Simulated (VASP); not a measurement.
# Li3ClO (P4mm) in VASP: further runs

Runs on Li3ClO. Level: PBEsol. Tasks: single point.

Everything below comes from runs of VASP 6.6.1. Logs are shortened: lines on timing, memory, paths and dates and some standing lists are left out, and cuts for length are marked.

## Step 1: The cell of the first run

It takes space group P4mm (No. 99, tetragonal). The conventional cell has a = 3.908 Å, b = 3.908 Å, c = 3.908 Å, α = 90.00°, β = 90.00°, γ = 90.00°. Li (site symmetry 2mm) has 2 O at 2.01 Å within 2.7 Å. Li (site symmetry 4mm) has 1 O at 1.50 Å within 2.0 Å. Cl (site symmetry 4mm) has 12 Li at 2.76 Å and 4 O at 3.15 Å within 3.6 Å. Within 2.0 Å of O (site symmetry 4mm) lie 1 Li at 1.50 Å.

## Step 2: Single point, PBEsol (atom 5 (O) moved by (+0.000, -0.450) A along [1 1 0] and z)

Contents of INCAR:

```
ALGO = Normal
EDIFF = 1E-6
ENCUT = 520
GGA = PS
ISIF = 2
ISMEAR = 0
LASPH = True
LCHARG = True
LELF = True
LREAL = False
LVHAR = True
LWAVE = False
NBANDS = 19
NELM = 100
PREC = Accurate
SIGMA = 0.05
```

Contents of KPOINTS:

```
k-points
0
Gamma
  6 6 6
```

Contents of POSCAR:

```
Li3ClO
1.0
    3.9083370000      0.0000000000      0.0000000000
    0.0000000000      3.9083370000      0.0000000000
    0.0000000000      0.0000000000      3.9083370000
Li Cl O
3 1 1
Direct
    0.0000000000      0.5000000000      0.5000000000
    0.5000000000      0.0000000000      0.5000000000
    0.5000000000      0.5000000000      0.0000000000
    0.0000000000      0.0000000000      0.0000000000
    0.5000000000      0.5000000000      0.3848615153
```

Potentials or basis: VASP PAW PBE potentials, release 64 (Li_sv, Cl, O).

Command:

```
$ cat potpaw_PBE.64/Li_sv/POTCAR potpaw_PBE.64/Cl/POTCAR potpaw_PBE.64/O/POTCAR > POTCAR
$ mpirun -np 1 vasp_std > vasp.out
```

OUTCAR:

```text
EDIFF = 1E-6
   ENCUT = 520
   GGA = PS
   ISIF = 2
   ISMEAR = 0
   LASPH = True
   LREAL = False
   NELM = 100
   PREC = Accurate

 ion  position               nearest neighbor table
   1  0.000  0.500  0.500-   5 2.01   5 2.01
   2  0.500  0.000  0.500-   5 2.01   5 2.01
   3  0.500  0.500  0.000-   5 1.50
   4  0.000  0.000  0.000-
   5  0.500  0.500  0.385-   3 1.50   2 2.01   1 2.01   2 2.01   1 2.01

  LATTYP: Found a simple cubic cell.
 ALAT       =     3.9083370000

  Lattice vectors:

 A1 = (   3.9083370000,   0.0000000000,   0.0000000000)
 A2 = (   0.0000000000,   3.9083370000,   0.0000000000)
 A3 = (   0.0000000000,   0.0000000000,   3.9083370000)

Analysis of symmetry for initial positions (statically):
=====================================================================
 Subroutine PRICEL returns:
 Original cell was already a primitive cell.

 Routine SETGRP: Setting up the symmetry group for a
 simple cubic supercell.

 Subroutine GETGRP returns: Found  8 space group operations
 (whereof  8 operations were pure point group operations)
 out of a pool of 48 trial point group operations.

The static configuration has the point symmetry C_4v.

Analysis of symmetry for dynamics (positions and initial velocities):
=====================================================================
 Subroutine PRICEL returns:
 Original cell was already a primitive cell.

 Routine SETGRP: Setting up the symmetry group for a
 simple cubic supercell.

 Subroutine GETGRP returns: Found  8 space group operations
 (whereof  8 operations were pure point group operations)
 out of a pool of 48 trial point group operations.

The dynamic configuration has the point symmetry C_4v.

 Subroutine INISYM returns: Found  8 space group operations
 (whereof  8 operations are pure point group operations),
 and found     1 'primitive' translations

----------------------------------------------------------------------------------------

                                     Primitive cell

  volume of cell :      59.7002

  direct lattice vectors                    reciprocal lattice vectors
     3.908337000  0.000000000  0.000000000     0.255863299  0.000000000  0.000000000
     0.000000000  3.908337000  0.000000000     0.000000000  0.255863299  0.000000000
     0.000000000  0.000000000  3.908337000     0.000000000  0.000000000  0.255863299

  length of vectors
[... 83 lines left out ...]
   LNONCOLLINEAR =      F non collinear calculations
   LSORBIT =      F    spin-orbit coupling
   LASPH  =      T    aspherical Exc in radial PAW
   ENCUT  =  520.0 eV  38.22 Ry    6.18 a.u.   7.27  7.27  7.27*2*pi/ulx,y,z
   NELM   =    100;   NELMIN=  2; NELMDL= -5     # of ELM steps
   EDIFF  = 0.1E-05   stopping-criterion for ELM
   LREAL  =      F    real-space projection
   EDIFFG = 0.1E-04   stopping-criterion for IOM
   NSW    =      0    number of steps for IOM
   IBRION =     -1    ionic relax: 0-MD 1-quasi-New 2-CG
   NFREE  =      0    steps in history (QN), initial steepest desc. (CG)
   ISIF   =      2    stress and relaxation
   ISYM   =      2    0-nonsym 1-usesym 2-fastsym
   POTIM  = 0.5000    time-step for ionic-motion
   TEBEG  =    0.0;   TEEND  =   0.0 temperature during run
   PSTRESS=    0.0 pullay stress
   NELECT =      22.0000    total number of electrons
   NUPDOWN=      -1.0000    fix difference up-down
   EMIN   =  10.00;   EMAX   =-10.00  energy-range for DOS
   EFERMI =   0.00;   METHOD = LEGACY
   ISMEAR =     0;   SIGMA  =   0.05  broadening in eV -4-tet -1-fermi 0-gaus
   EFERMI_NEDOS =   21; number of points for ismear=-14 and -15
   IALGO  =     38    algorithm
   IMIX   =      4    mixing-type and parameters
     AMIX     =   0.40;   BMIX     =  1.00
     AMIX_MAG =   1.60;   BMIX_MAG =  1.00
  volume/ion in A,a.u.               =      11.94        80.58
  Fermi-wavevector in a.u.,A,eV,Ry     =   1.173700  2.217971 18.742996  1.377571
  Thomas-Fermi vector in A             =   2.310109
   LORBIT       =      0    0 simple, 1 ext, 2 COOP (PROOUT), +10 PAW based schemes
   GGA     = PS    functional components
   LHFCALC =     F    Hartree Fock is set to
   AEXX    =    0.0000 exact exchange contribution
   IVDW    =     0    specifies the selected vdW correction
   LEPSILON=     F    determine dielectric tensor
   LRPA    =     F    only Hartree local field effects (RPA)
 non-spin polarized calculation
 Gauss-broadening in eV      SIGMA  =   0.05
  energy-cutoff  :      520.00
  volume of cell :       59.70
 maximum number of plane-waves:      1640
 NGX is ok and might be reduce to    30
   NGX = 15   NGY = 15   NGZ = 15

 number of electron      21.9999974 magnetization

 Free energy of the ion-electron system (eV)
  ---------------------------------------------------
  ext. energy  EPLUGINS =         0.00000000
  ---------------------------------------------------
  free energy    TOTEN  =       -21.30239304 eV

  energy without entropy =      -21.30239304  energy(sigma->0) =      -21.30239304

 E-fermi :   1.9547     XC(G=0):  -9.2483

 val. band max:        1.6798122575   @ k =   0.3333   0.0000   0.5000
 cond. band min:       6.0393046743   @ k =   0.0000   0.0000   0.0000
 fundamental gap:      4.3594924168
 Fermi energy:         1.9547343686

 k-point     1 :       0.0000    0.0000    0.0000
  band No.  band energies     occupation
      1     -41.4321      2.00000
      2     -41.3862      2.00000
      3     -40.7297      2.00000
      4     -13.4172      2.00000
      5     -12.4772      2.00000
      6      -1.3465      2.00000
[... 505 lines left out ...]
      6      -1.8727      2.00000
[... 11 lines left out ...]
     18      13.7303      0.00000
     19      14.3263      0.00000

 [... further k-points ...]
[... 5 lines left out ...]
  --------------------------------------------------------------------------------------
  -------------------------------------------------------------------------------------
  Total       -0.9106483     -0.9106483      4.7193725      0.0000000      0.0000000     -0.0000000
  in kB      -24.4391037    -24.4391037    126.6539768      0.0000000      0.0000000     -0.0000000
  external PRESSURE =      25.9252564 kB  Pullay stress =       0.0000000 kB

 VOLUME and BASIS-vectors are now :
 -----------------------------------------------------------------------------
  energy-cutoff  :      520.00
  volume of cell :       59.70
      direct lattice vectors                 reciprocal lattice vectors
     3.908337000  0.000000000  0.000000000     0.255863299  0.000000000  0.000000000
     0.000000000  3.908337000  0.000000000     0.000000000  0.255863299  0.000000000
     0.000000000  0.000000000  3.908337000     0.000000000  0.000000000  0.255863299

 POSITION                                       TOTAL-FORCE (eV/Angst)
 -----------------------------------------------------------------------------------
      0.00000      1.95417      1.95417        -0.000000     -0.000000     -0.472305
      1.95417      0.00000      1.95417        -0.000000     -0.000000     -0.472305
      1.95417      1.95417      0.00000        -0.000000     -0.000000     -4.068176
      0.00000      0.00000      0.00000         0.000000     -0.000000     -0.885207
      1.95417      1.95417      1.50417        -0.000000      0.000000      5.897992
 -----------------------------------------------------------------------------------
    total drift:                                0.000000      0.000000     -0.000864

  FREE ENERGIE OF THE ION-ELECTRON SYSTEM (eV)
  ---------------------------------------------------
  free  energy   TOTEN  =       -21.3023930359 eV

  energy  without entropy=      -21.3023930359  energy(sigma->0) =      -21.30239304
```

stdout:

```text
POSCAR found type information on POSCAR LiClO
 POSCAR found :  3 types and       5 ions
 scaLAPACK will be used
 -----------------------------------------------------------------------------
|                                                                             |
|                                                                             |
|     You enforced a specific xc type in the INCAR file but a different       |
|     I HOPE YOU KNOW WHAT YOU ARE DOING!                                     |
|                                                                             |
 -----------------------------------------------------------------------------

 LDA part: xc-table for (Slater+PW92), standard interpolation
 POSCAR, INCAR and KPOINTS ok, starting setup
 FFT: planning ... GRIDC
 FFT: planning ... GRID_SOFT
 FFT: planning ... GRID
 WAVECAR not read
 entering main loop
```

Wall time 42 s (1 thread of Intel Xeon Platinum 8259CL at 2.50GHz (Skylake/Cascade Lake), shared host); peak memory 0.18 GiB.

Results:

| Item | Value |
| --- | --- |
| Free energy | -21.3024 eV |
| Largest force | 5.898 eV/Å |
| Band gap on the k mesh | 4.36 eV, indirect (least direct gap 4.61 eV) |

Forces in eV/Å, atoms in the order of the input:
```
Li   0.000  0.000 -0.472
Li   0.000  0.000 -0.472
Li   0.000  0.000 -4.068
Cl   0.000  0.000 -0.885
O    0.000  0.000  5.898
```

Caveat: the cell differs from its parent crystal (atom 5 (O) moved by (+0.000, -0.450) A along [1 1 0] and z); the cutoff is under 1.25 times the usual one of these potentials, so pressure, stress and relaxed cells hold a basis-set (Pulay) error; the PAW data sets were made with another functional, which shifts forces and pressure a little.

## Step 3: Single point, PBEsol (atom 5 (O) moved by (+0.000, -0.225) A along [1 1 0] and z)

Contents of INCAR:

```
PREC = Accurate ; ENCUT = 520
EDIFF = 1E-6 ; ISMEAR = 0
SIGMA = 0.05 ; LREAL = F
LASPH = T ; NELM = 80
ALGO = Normal ; ISIF = 2
LWAVE = F ; LCHARG = F
GGA = PS ; NBANDS = 19
```

Contents of KPOINTS:

```
Automatic mesh
0
Gamma
  6 6 6
```

Edit POSCAR of step 2 so:

```diff
@@ -12,2 +12,2 @@
     0.0000000000      0.0000000000      0.0000000000
-    0.5000000000      0.5000000000      0.3848615153
+    0.5000000000      0.5000000000      0.4424307576
```

Potentials or basis: VASP PAW PBE potentials, release 64 (Li_sv, Cl, O).

Command:

```
$ cat potpaw_PBE.64/Li_sv/POTCAR potpaw_PBE.64/Cl/POTCAR potpaw_PBE.64/O/POTCAR > POTCAR
$ mpirun -np 1 vasp_std > vasp.out
```

Wall time 39 s (1 thread of Intel Xeon Platinum 8259CL at 2.50GHz (Skylake/Cascade Lake), shared host); peak memory 0.18 GiB.

It converged, with:

```yaml
Free_energy: -22.1073 eV
Largest_force: 1.869 eV/Å
Band_gap_on_the_k_mesh: 4.55 eV, indirect (least direct gap 4.68 eV)
```

Forces on the atoms (eV/Å):
```
Li   0.000  0.000 -0.232
Li   0.000  0.000 -0.232
Li   0.000  0.000 -0.954
Cl   0.000  0.000 -0.452
O    0.000  0.000  1.869
```

Levels at points of the mesh, in eV from the valence-band top:
```tsv
k point	band 8	band 9	band 10	band 11	band 12	band 13	band 14	band 15
(0.00, 0.00, 0.00)	-2.95	-0.53	-0.46	-0.46	4.55	6.92	6.92	11.18
(0.50, 0.00, 0.00)	-2.37	-1.07	-1.06	-0.97	6.25	6.45	8.31	8.94
(0.00, 0.00, 0.50)	-2.40	-1.01	-1.01	-0.91	6.12	6.41	8.68	8.68
(0.50, 0.50, 0.00)	-2.17	-0.89	0.00	0.00	4.68	6.57	7.82	7.82
(0.00, 0.50, 0.50)	-2.16	-0.86	-0.05	-0.01	4.79	6.57	7.82	7.86
(0.50, 0.50, 0.50)	-3.60	-0.70	-0.68	-0.68	8.09	8.09	8.34	8.56
```

Caveat: the cell differs from its parent crystal (atom 5 (O) moved by (+0.000, -0.225) A along [1 1 0] and z); the cutoff is under 1.25 times the usual one of these potentials, so pressure, stress and relaxed cells hold a basis-set (Pulay) error; the PAW data sets were made with another functional, which shifts forces and pressure a little. A k mesh can miss the band edges.
